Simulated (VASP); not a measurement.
# MgAu (R3m) in VASP: single point with r2SCAN

Aim: the single point of MgAu with r2SCAN.

Program: VASP 6.6.1. These are calculated values, not measurements. Logs are shortened: lines on timing, memory, paths and dates and some standing lists are left out, and cuts for length are marked.

## 1. The cell of the first run

Symmetry: R3m, No. 160, trigonal system. Conventional cell: a = 4.609 Å, b = 4.609 Å, c = 5.645 Å, α = 90.00°, β = 90.00°, γ = 120.00°. Mg (site symmetry 3m) has 8 Au at 2.75 to 2.90 Å and 6 Mg at 3.26 Å within 3.6 Å. Au (site symmetry 3m) has 8 Mg at 2.75 to 2.90 Å and 6 Au at 3.26 Å within 3.6 Å.

## 2. Single point, r2SCAN

The input, POSCAR:

```
MgAu
1.0
    3.2590000000      0.0000000000      0.0000000000
    0.0000000000      3.2590000000      0.0000000000
    0.0000000000      0.0000000000      3.2590000000
Mg Au
1 1
Direct
    0.4867133261      0.4867133261      0.4867133261
    0.0000000000      0.0000000000      0.0000000000
```

The input, INCAR.step1:

```
PREC = Accurate
ENCUT = 660
ISMEAR = 0
SIGMA = 0.15
LREAL = False
LASPH = True
NELM = 120
NBANDS = 14
GGA = PE
ALGO = Normal
EDIFF = 1E-5
LWAVE = True
LCHARG = False
GGA_COMPAT = False
```

The input, INCAR.step2:

```
PREC = Accurate
ENCUT = 660
EDIFF = 1E-6
ISMEAR = 0
SIGMA = 0.15
LREAL = False
LASPH = True
NELM = 120
ALGO = Normal
ISIF = 2
LWAVE = False
LCHARG = True
METAGGA = R2SCAN
LMIXTAU = True
LELF = True
LVHAR = True
NBANDS = 14
ISTART = 1
GGA_COMPAT = False
```

The input, KPOINTS:

```
Automatic mesh
0
Gamma
  14 14 14
```

Potentials or basis: VASP PAW PBE potentials, release 64 (Mg, Au).

Command:

```sh
> cat potpaw_PBE.64/Mg/POTCAR potpaw_PBE.64/Au/POTCAR > POTCAR
> cp INCAR.step1 INCAR
> mpirun -np 1 vasp_std > vasp.out
> cp INCAR.step2 INCAR
> mpirun -np 1 vasp_std > vasp.out
```

OUTCAR:

```text
PREC = Accurate
   ENCUT = 660
   EDIFF = 1E-6
   ISMEAR = 0
   LREAL = False
   LASPH = True
   NELM = 120
   ISIF = 2
   METAGGA = R2SCAN
   ISTART = 1

 ion  position               nearest neighbor table
   1  0.487  0.487  0.487-   2 2.75   2 2.80   2 2.80   2 2.80   2 2.85   2 2.85   2 2.85   2 2.90

   2  0.000  0.000  0.000-   1 2.75   1 2.80   1 2.80   1 2.80   1 2.85   1 2.85   1 2.85   1 2.90

  LATTYP: Found a simple cubic cell.
 ALAT       =     3.2590000000

  Lattice vectors:

 A1 = (   3.2590000000,   0.0000000000,   0.0000000000)
 A2 = (   0.0000000000,   3.2590000000,   0.0000000000)
 A3 = (   0.0000000000,   0.0000000000,   3.2590000000)

Analysis of symmetry for initial positions (statically):
=====================================================================
 Subroutine PRICEL returns:
 Original cell was already a primitive cell.

 Routine SETGRP: Setting up the symmetry group for a
 simple cubic supercell.

 Subroutine GETGRP returns: Found  6 space group operations
 (whereof  6 operations were pure point group operations)
 out of a pool of 48 trial point group operations.

The static configuration has the point symmetry C_3v.

Analysis of symmetry for dynamics (positions and initial velocities):
=====================================================================
 Subroutine PRICEL returns:
 Original cell was already a primitive cell.

 Routine SETGRP: Setting up the symmetry group for a
 simple cubic supercell.

 Subroutine GETGRP returns: Found  6 space group operations
 (whereof  6 operations were pure point group operations)
 out of a pool of 48 trial point group operations.

The dynamic configuration has the point symmetry C_3v.

 Subroutine INISYM returns: Found  6 space group operations
 (whereof  6 operations are pure point group operations),
 and found     1 'primitive' translations

----------------------------------------------------------------------------------------

                                     Primitive cell

  volume of cell :      34.6141

  direct lattice vectors                    reciprocal lattice vectors
     3.259000000  0.000000000  0.000000000     0.306842590  0.000000000  0.000000000
     0.000000000  3.259000000  0.000000000     0.000000000  0.306842590  0.000000000
     0.000000000  0.000000000  3.259000000     0.000000000  0.000000000  0.306842590

  length of vectors
     3.259000000  3.259000000  3.259000000     0.306842590  0.306842590  0.306842590

[... 85 lines left out ...]
   NFREE  =      0    steps in history (QN), initial steepest desc. (CG)
   ISIF   =      2    stress and relaxation
   ISYM   =      2    0-nonsym 1-usesym 2-fastsym
   POTIM  = 0.5000    time-step for ionic-motion
   TEBEG  =    0.0;   TEEND  =   0.0 temperature during run
   PSTRESS=    0.0 pullay stress
   NELECT =      13.0000    total number of electrons
   NUPDOWN=      -1.0000    fix difference up-down
   EMIN   =  10.00;   EMAX   =-10.00  energy-range for DOS
   EFERMI =   0.00;   METHOD = LEGACY
   ISMEAR =     0;   SIGMA  =   0.15  broadening in eV -4-tet -1-fermi 0-gaus
   EFERMI_NEDOS =   21; number of points for ismear=-14 and -15
   IALGO  =     38    algorithm
   IMIX   =      4    mixing-type and parameters
     AMIX     =   0.40;   BMIX     =  1.00
     AMIX_MAG =   1.60;   BMIX_MAG =  1.00
  volume/ion in A,a.u.               =      17.31       116.79
  Fermi-wavevector in a.u.,A,eV,Ry     =   1.181150  2.232049 18.981685  1.395114
  Thomas-Fermi vector in A             =   2.317429
   LORBIT       =      0    0 simple, 1 ext, 2 COOP (PROOUT), +10 PAW based schemes
   METAGGA = R2SCAN    functional components
   LHFCALC =     F    Hartree Fock is set to
   AEXX    =    0.0000 exact exchange contribution
   IVDW    =     0    specifies the selected vdW correction
   LEPSILON=     F    determine dielectric tensor
   LRPA    =     F    only Hartree local field effects (RPA)
 non-spin polarized calculation
 Gauss-broadening in eV      SIGMA  =   0.15
  energy-cutoff  :      660.00
  volume of cell :       34.61
 maximum number of plane-waves:      1357
   NGX = 13   NGY = 13   NGZ = 13

 number of electron      12.9999998 magnetization

 Free energy of the ion-electron system (eV)
  ---------------------------------------------------
  ext. energy  EPLUGINS =         0.00000000
  ---------------------------------------------------
  free energy    TOTEN  =       -55.98750331 eV

  energy without entropy =      -55.98144431  energy(sigma->0) =      -55.98447381

 E-fermi :   6.8020     XC(G=0): -11.8392

 val. band max:        6.7982564170   @ k =  -0.3571   0.3571   0.0000
 cond. band min:       6.8291348334   @ k =   0.3571   0.2857   0.0000
 fundamental gap:      0.0308784164
 Fermi energy:         6.8020162778

 k-point     1 :       0.0000    0.0000    0.0000
  band No.  band energies     occupation
      1      -2.8025      2.00000
      2       0.6552      2.00000
      3       0.6552      2.00000
      4       2.5009      2.00000
      5       2.5068      2.00000
      6       2.5068      2.00000
      7      12.5634      0.00000
      8      12.5634      0.00000
      9      12.5763      0.00000
     10      16.2079      0.00000
     11      16.2079      0.00000
     12      17.9793      0.00000
     13      25.1478      0.00000
     14      25.1485      0.00000
[... 377 lines left out ...]
      1      -1.7310      2.00000
      2       0.8814      2.00000
      3       1.1072      2.00000
      4       2.0238      2.00000
      5       2.2155      2.00000
      6       2.3918      2.00000
      7       9.0896      0.00000
      8      11.1572      0.00000
      9      14.0311      0.00000
     10      16.0178      0.00000
     11      19.3385      0.00000
     12      20.7032      0.00000
     13      22.3021      0.00000
     14      22.9731      0.00000

 [... further k-points ...]
[... 5 lines left out ...]
  --------------------------------------------------------------------------------------
  -------------------------------------------------------------------------------------
  Total        0.1865756      0.1865756      0.1865756      0.0252594      0.0252594      0.0252594
  in kB        8.6359921      8.6359921      8.6359921      1.1691796      1.1691796      1.1691796
  external PRESSURE =       8.6359921 kB  Pullay stress =       0.0000000 kB

 VOLUME and BASIS-vectors are now :
 -----------------------------------------------------------------------------
  energy-cutoff  :      660.00
  volume of cell :       34.61
      direct lattice vectors                 reciprocal lattice vectors
     3.259000000  0.000000000  0.000000000     0.306842590  0.000000000  0.000000000
     0.000000000  3.259000000  0.000000000     0.000000000  0.306842590  0.000000000
     0.000000000  0.000000000  3.259000000     0.000000000  0.000000000  0.306842590

 POSITION                                       TOTAL-FORCE (eV/Angst)
 -----------------------------------------------------------------------------------
      1.58620      1.58620      1.58620         0.144663      0.144663      0.144663
      0.00000      0.00000      0.00000        -0.144663     -0.144663     -0.144663
 -----------------------------------------------------------------------------------
    total drift:                                0.000433      0.000433      0.000433

  FREE ENERGIE OF THE ION-ELECTRON SYSTEM (eV)
  ---------------------------------------------------
  free  energy   TOTEN  =       -55.9875033108 eV

  energy  without entropy=      -55.9814443116  energy(sigma->0) =      -55.98447381
```

OUTCAR.step1:

```text
PREC = Accurate
   ENCUT = 660
   ISMEAR = 0
   LREAL = False
   LASPH = True
[... 630 lines left out ...]
      1.58620      1.58620      1.58620         0.151083      0.151083      0.151083
      0.00000      0.00000      0.00000        -0.151083     -0.151083     -0.151083
 -----------------------------------------------------------------------------------
    total drift:                                0.000694      0.000694      0.000694

  FREE ENERGIE OF THE ION-ELECTRON SYSTEM (eV)
  ---------------------------------------------------
  free  energy   TOTEN  =        -5.9387616051 eV

  energy  without entropy=       -5.9325019830  energy(sigma->0) =       -5.93563179
```

Run time: 5.6 min. Hardware: 1 thread of Intel Xeon 8259CL, shared host; peak memory 0.35 GiB.

What came out:

```
Free energy            : -55.9875 eV
Pressure               : 0.9 GPa
Largest force          : 0.251 eV/Å
Band gap on the k mesh : zero (an odd number of electrons rules out a gap without spin polarisation)
```

Forces in eV/Å, atoms in the order of the input:
```
Mg   0.145  0.145  0.145
Au  -0.145 -0.145 -0.145
```

Stress tensor (GPa, compression positive):
```
0.86 0.12 0.12
0.12 0.86 0.12
0.12 0.12 0.86
```

Caveat: the cell differs from its parent crystal (all Mg atoms moved +0.075 Å, as atom 1 towards its neighbour atom 2 (Au) at 2.822 Å); the PAW data sets were made with another functional, which shifts forces and pressure a little; spin-orbit coupling is left out, which moves the levels of the heavy elements.

The gap in the log of VASP goes by the Fermi energy; the results here count the filled bands.